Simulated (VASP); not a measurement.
# LaBi (Fm-3m) in VASP: notebook, part 2 of 2

VASP 6.6.1. Earlier steps stand in the parts before.

## (4) Relaxation of cell and atoms, PBE+D3(BJ)

This run uses another cell than the first one, of 35.49 Å³/atom, 1.003 times its volume.

The input, INCAR:

```
  PREC = Accurate
  ENCUT = 600
  EDIFF = 1E-7
  ISMEAR = 1
  SIGMA = 0.1
  LREAL = F
  LASPH = T
  NELM = 80
  ALGO = Normal
  ISIF = 3
  LWAVE = F
  LCHARG = F
  GGA = PE
  IVDW = 12
  IBRION = 2
  NSW = 90
  EDIFFG = -0.005
```

The input, KPOINTS:

```
Automatic mesh
0
Gamma
  10 10 10
```

The input, POSCAR:

```
LaBi                                    
1.0
    0.0000000000      3.2862782419      3.2862782419
    3.2862782419     -0.0000000000      3.2862782419
    3.2862782419      3.2862782419      0.0000000000
  La              Bi            
     1     1
Direct
     1.0000000000000000    1.0000000000000000    0.0000000000000000
     0.5000000000000000    0.5000000000000000    0.5000000000000000
```

Potentials or basis: VASP PAW PBE potentials, release 64 (La, Bi_d).

The run is started by

```
> cat potpaw_PBE.64/La/POTCAR potpaw_PBE.64/Bi_d/POTCAR > POTCAR
> mpirun -np 1 vasp_std > vasp.out
```

OUTCAR:

```text
PREC = Accurate
   ENCUT = 600
   EDIFF = 1E-7
   ISMEAR = 1
   LREAL = F
   LASPH = T
   NELM = 80
   ISIF = 3
   GGA = PE
   IVDW = 12
   IBRION = 2
   NSW = 90
   EDIFFG = -0.005
 IVDW          = 12

 ion  position               nearest neighbor table
   1  0.000  0.000  0.000-   2 3.29   2 3.29   2 3.29   2 3.29   2 3.29   2 3.29
   2  0.500  0.500  0.500-   1 3.29   1 3.29   1 3.29   1 3.29   1 3.29   1 3.29

  LATTYP: Found a face centered cubic cell.
 ALAT       =     6.5725564838

  Lattice vectors:

 A1 = (   0.0000000000,   3.2862782419,   3.2862782419)
 A2 = (   3.2862782419,   0.0000000000,   3.2862782419)
 A3 = (   3.2862782419,   3.2862782419,   0.0000000000)

Analysis of symmetry for initial positions (statically):
=====================================================================
 Subroutine PRICEL returns:
 Original cell was already a primitive cell.

 Routine SETGRP: Setting up the symmetry group for a
 face centered cubic supercell.

 Subroutine GETGRP returns: Found 48 space group operations
 (whereof 48 operations were pure point group operations)
 out of a pool of 48 trial point group operations.

The static configuration has the point symmetry O_h .

Analysis of symmetry for dynamics (positions and initial velocities):
=====================================================================
 Subroutine PRICEL returns:
[... 147 lines left out ...]
   NGX = 19   NGY = 19   NGZ = 19

--------------------------------------- Ionic step        1  -------------------------------------------

 number of electron      25.9999998 magnetization

 Free energy of the ion-electron system (eV)
  ---------------------------------------------------
  ext. energy  EPLUGINS =         0.00000000
  ---------------------------------------------------
  free energy    TOTEN  =       -10.89686372 eV

  energy without entropy =      -10.89687777  energy(sigma->0) =      -10.89686841

------------------------ aborting loop because EDIFF is reached ----------------------------------------

 Edisp (eV)   -0.87888

 E8    (eV) :    -0.4650
[... 71 lines left out ...]
--------------------------------------- Ionic step        3  -------------------------------------------

 number of electron      25.9999998 magnetization

 Free energy of the ion-electron system (eV)
  ---------------------------------------------------
  ext. energy  EPLUGINS =         0.00000000
  ---------------------------------------------------
  free energy    TOTEN  =       -10.89580184 eV

  energy without entropy =      -10.89581257  energy(sigma->0) =      -10.89580541

 E-fermi :   6.9532     XC(G=0):  -9.5662

 val. band max:        6.8450049493   @ k =   0.1000   0.0000   0.0000
 cond. band min:       6.9571640491   @ k =   0.1000   0.1000   0.0000
 fundamental gap:      0.1121590998
 Fermi energy:         6.9531859809

 k-point     1 :       0.0000    0.0000    0.0000
  band No.  band energies     occupation
      1     -25.8055      2.00000
      2     -14.7412      2.00000
      3     -14.7412      2.00000
      4     -14.6897      2.00000
      5     -14.6897      2.00000
      6     -14.6897      2.00000
[... 457 lines left out ...]
      4     -14.6922      2.00000
      5     -14.6812      2.00000
      6     -14.6809      2.00000
[... 9 lines left out ...]
     16       8.9040     -0.00000
     17       8.9450     -0.00000

 [... further k-points ...]

------------------------ aborting loop because EDIFF is reached ----------------------------------------

 Edisp (eV)   -0.87996

 E8    (eV) :    -0.4656
[... 25 lines left out ...]
  FREE ENERGIE OF THE ION-ELECTRON SYSTEM (eV)
  ---------------------------------------------------
  free  energy   TOTEN  =       -11.7757626234 eV

  energy  without entropy=      -11.7757733577  energy(sigma->0) =      -11.77576620

 reached required accuracy - stopping structural energy minimisation
```

Wall time 1.7 min (1 thread of Intel Xeon Platinum 8559C (Emerald Rapids), shared host); peak memory 0.31 GiB.

What came out:

```yaml
Free_energy: -11.7758 eV
Relaxed_volume: 35.45 Å³/atom
Relaxed_cell: a = 4.646 Å, b = 4.646 Å, c = 4.646 Å, α = 60.00°, β = 60.00°, γ = 60.00°
Space_group_after_relaxing_to_0.05_Å: Fm-3m (No. 225)
Energy_gained_by_relaxing: 0.0 meV/atom
Ionic_steps: 3
Pressure_after_relaxing: 0.0 GPa
Band_gap_on_the_k_mesh: none (metal or under the smearing width)
Dispersion_energy_per_atom: -0.440 eV
```

Final structure:
```cif
data_structure
_symmetry_space_group_name_H-M 'P 1'
_symmetry_Int_Tables_number 1
_cell_length_a 4.6457
_cell_length_b 4.6457
_cell_length_c 4.6457
_cell_angle_alpha 60.000
_cell_angle_beta 60.000
_cell_angle_gamma 60.000
_cell_volume 70.90
loop_
_atom_site_label
_atom_site_type_symbol
_atom_site_fract_x
_atom_site_fract_y
_atom_site_fract_z
_atom_site_occupancy
La1 La 0.00000 0.00000 0.00000 1
Bi1 Bi 0.50000 0.50000 0.50000 1
```

Caveat: spin-orbit coupling is left out, which moves the levels of the heavy elements; pairwise dispersion overbinds metals, which lowers pressure and volume.

## (5) Relaxation of cell and atoms, PBEsol

The input, INCAR:

```
SYSTEM = LaBi
ALGO = Normal ; EDIFF = 1E-6
EDIFFG = -0.01 ; ENCUT = 600
GGA = PS ; IBRION = 2
ISIF = 3 ; ISMEAR = 1
LASPH = .True. ; LCHARG = .False.
LREAL = .False. ; LWAVE = .False.
NELM = 80 ; NSW = 90
PREC = Accurate ; SIGMA = 0.1
```

The input, KPOINTS:

```
k-points
0
Gamma
  10 10 10
  0 0 0
```

The input, POSCAR:

```
LaBi
1.0
    0.0000000000      3.2825000000      3.2825000000
    3.2825000000      0.0000000000      3.2825000000
    3.2825000000      3.2825000000      0.0000000000
La Bi
1 1
Direct
    0.0000000000      0.0000000000      0.0000000000
    0.5000000000      0.5000000000      0.5000000000
```

The run is started by

```
> cat potpaw_PBE.64/La/POTCAR potpaw_PBE.64/Bi_d/POTCAR > POTCAR
> mpirun -np 1 vasp_std > vasp.out
```

Wall time 2.7 min (1 thread of Intel Xeon Platinum 8488C (Sapphire Rapids), shared host); peak memory 0.3 GiB.

Results (log left out):

* Free energy: -11.7796 eV
* Relaxed volume: 35.20 Å³/atom
* Relaxed cell: a = 4.635 Å, b = 4.635 Å, c = 4.635 Å, α = 60.00°, β = 60.00°, γ = 60.00°
* Space group after relaxing (to 0.05 Å): Fm-3m (No. 225)
* Energy gained by relaxing: 0.1 meV/atom
* Ionic steps: 3
* Pressure after relaxing: 0.0 GPa
* Band gap on the k mesh: none (metal or under the smearing width)

Step by step:
| step | energy change (eV) | largest force (eV/Å) | pressure (GPa) | volume (Å³) |
| --- | --- | --- | --- | --- |
| 1 | 0.0000 | 0.0000 | -0.25 | 70.74 |
| 2 | -0.0002 | 0.0000 | 0.18 | 70.17 |
| 3 | -0.0003 | 0.0000 | 0.02 | 70.39 |

Final structure:
```
CELL_PARAMETERS angstrom
0.00000 3.27719 3.27719
3.27719 0.00000 3.27719
3.27719 3.27719 0.00000
ATOMIC_POSITIONS crystal
La 0.00000 0.00000 0.00000
Bi 0.50000 0.50000 0.50000
```

Levels at points of the mesh, in eV from the Fermi level:
| k point | band 10 | band 11 | band 12 | band 13 | band 14 | band 15 | band 16 | band 17 |
| --- | --- | --- | --- | --- | --- | --- | --- | --- |
| (0.00, 0.00, 0.00) | -10.53 | 0.26 | 0.26 | 0.26 | 1.18 | 1.18 | 1.18 | 1.84 |
| (0.50, 0.00, 0.00) | -9.46 | -3.36 | -1.69 | -1.69 | 1.74 | 1.98 | 1.98 | 2.17 |
| (0.50, 0.50, 0.00) | -10.11 | -1.64 | -0.31 | -0.29 | -0.29 | 2.02 | 2.05 | 2.10 |

Caveat: the PAW data sets were made with another functional, which shifts forces and pressure a little; spin-orbit coupling is left out, which moves the levels of the heavy elements.

## (6) Relaxation of cell and atoms, PBEsol

This run uses another cell than the first one, of 35.20 Å³/atom, 0.995 times its volume.

Changes to INCAR since step 5:

```diff
@@ -1,4 +1,4 @@
 SYSTEM = LaBi
-ALGO = Normal ; EDIFF = 1E-6
-EDIFFG = -0.01 ; ENCUT = 600
+ALGO = Normal ; EDIFF = 1E-7
+EDIFFG = -0.005 ; ENCUT = 600
 GGA = PS ; IBRION = 2
```

KPOINTS is that of step 5.

The input, POSCAR:

```
LaBi                                    
1.0
   -0.0000000000      3.2771937859      3.2771937859
    3.2771937859     -0.0000000000      3.2771937859
    3.2771937859      3.2771937859      0.0000000000
  La              Bi            
     1     1
Direct
     0.0000000000000000    0.0000000000000000    0.0000000000000000
     0.5000000000000000    0.5000000000000000    0.5000000000000000
```

Potentials or basis: VASP PAW PBE potentials, release 64 (La, Bi_d).

The run is started by

```
> cat potpaw_PBE.64/La/POTCAR potpaw_PBE.64/Bi_d/POTCAR > POTCAR
> mpirun -np 1 vasp_std > vasp.out
```

Run time: 76 s. Hardware: 1 thread of Intel Xeon Platinum 8488C (Sapphire Rapids), shared host; peak memory 0.29 GiB.

The run converged. Its results:

```yaml
Free_energy: -11.7795 eV
Pressure_after_relaxing: 0.0 GPa
Band_gap_on_the_k_mesh: none (metal or under the smearing width)
```

Final structure:
```
La Bi
1.0
     0.00000    3.27719    3.27719
     3.27719    0.00000    3.27719
     3.27719    3.27719    0.00000
La Bi
1 1
Direct
  0.00000 0.00000 0.00000
  0.50000 0.50000 0.50000
```

Levels at points of the mesh, in eV from the Fermi level:
```
           k point  band 9  band 10  band 11  band 12  band 13  band 14  band 15  band 16  band 17
(0.00, 0.00, 0.00)  -16.33   -10.53     0.26     0.26     0.26     1.18     1.18     1.18     1.84
(0.50, 0.00, 0.00)  -16.29    -9.46    -3.36    -1.69    -1.69     1.74     1.98     1.98     2.18
(0.50, 0.50, 0.00)  -16.42   -10.11    -1.64    -0.31    -0.29    -0.29     2.02     2.05     2.10
```

Caveat: the relaxation stopped at its first step, so nothing moved; the PAW data sets were made with another functional, which shifts forces and pressure a little; spin-orbit coupling is left out, which moves the levels of the heavy elements.

## (7) The runs side by side

| task | level | cell | gap on the mesh (eV) | pressure (GPa) |
| --- | --- | --- | --- | --- |
| relaxation of the atoms | r2SCAN | atoms relaxed from: a relaxed cell with its volume scaled by 1.06 | none | -2.6 |
| relaxation of cell and atoms | PBE+D3(BJ) | relaxed | none | 0.0 |
| relaxation of cell and atoms | PBEsol | relaxed | none | 0.0 |

Alike in all rows: potentials or basis VASP PAW PBE potentials, release 64 (La, Bi_d); no spin polarisation; k mesh 10 × 10 × 10; cutoff (eV) 600; smearing methfessel-paxton 0.1 eV.

Caveats: spin-orbit coupling is left out, which moves the levels of the heavy elements; the relaxation stopped at its first step, so nothing moved (some runs); the PAW data sets were made with another functional, which shifts forces and pressure a little (some runs); pairwise dispersion overbinds metals, which lowers pressure and volume (some runs).

Total energies depend on the potentials used, so only differences within one code and one set of settings carry meaning.
